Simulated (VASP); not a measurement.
Crystal: AlInSb2.

```
Al In Sb
1.0
     4.50617    0.00000    0.00000
     0.00000    4.50617    0.00000
     0.00000    0.00000    6.34882
Al In Sb
1 1 2
Cartesian
  0.0000 0.0000 0.0000
  2.2531 2.2531 3.1744
  0.0000 2.2531 1.4816
  2.2531 0.0000 4.8672
```

The cell comes from a database or a generator and needn't be the stable form of this composition.

- Program: VASP 6.6.1
- Task: relaxation of cell and atoms
- Functional: PBE
- Potentials or basis: VASP PAW PBE potentials, release 64 (Al, In_d, Sb)
- Cutoff: 600 eV
- k mesh: 8 × 8 × 6
- Occupations: gaussian, width 0.02 eV
- Spin: no spin polarisation

At the start: pressure 1.3 GPa; volume 32.23 Å³/atom.

Problem. How do energy, volume and symmetry change on relaxing?

Solution. Over 8 steps the energy falls by 3.9 meV/atom and the volume is 33.16 Å³/atom (+2.9 %); space group P-4m2 (No. 115, to 0.05 Å).

Step by step:
```csv
step,energy change (eV),largest force (eV/Å),pressure (GPa),volume (Å³)
1,0.0000,0.0548,1.32,128.92
2,-0.0136,0.0125,-0.40,133.94
3,-0.0152,0.0226,0.00,132.67
4,-0.0152,0.0220,-0.03,132.75
5,-0.0153,0.0117,-0.02,132.74
6,-0.0154,0.0118,-0.02,132.72
7,-0.0154,0.0053,-0.02,132.72
8,-0.0154,0.0023,-0.01,132.63
```

Final structure:
```
Al In Sb
1.0
     4.54103    0.00000    0.00000
     0.00000    4.54103    0.00000
     0.00000    0.00000    6.43200
Al In Sb
1 1 2
Direct
  0.00000 0.00000 0.00000
  0.50000 0.50000 0.50000
  0.00000 0.50000 0.23265
  0.50000 0.00000 0.76735
```

Run time: the PBE cell relaxation behind this (4 atoms in its input) took 5.6 min (wall time) on one MPI rank of Intel Xeon 6975P-C (Granite Rapids). The command was `mpirun -np 1 vasp_std > vasp.out`. The host was shared, so the time is rough.
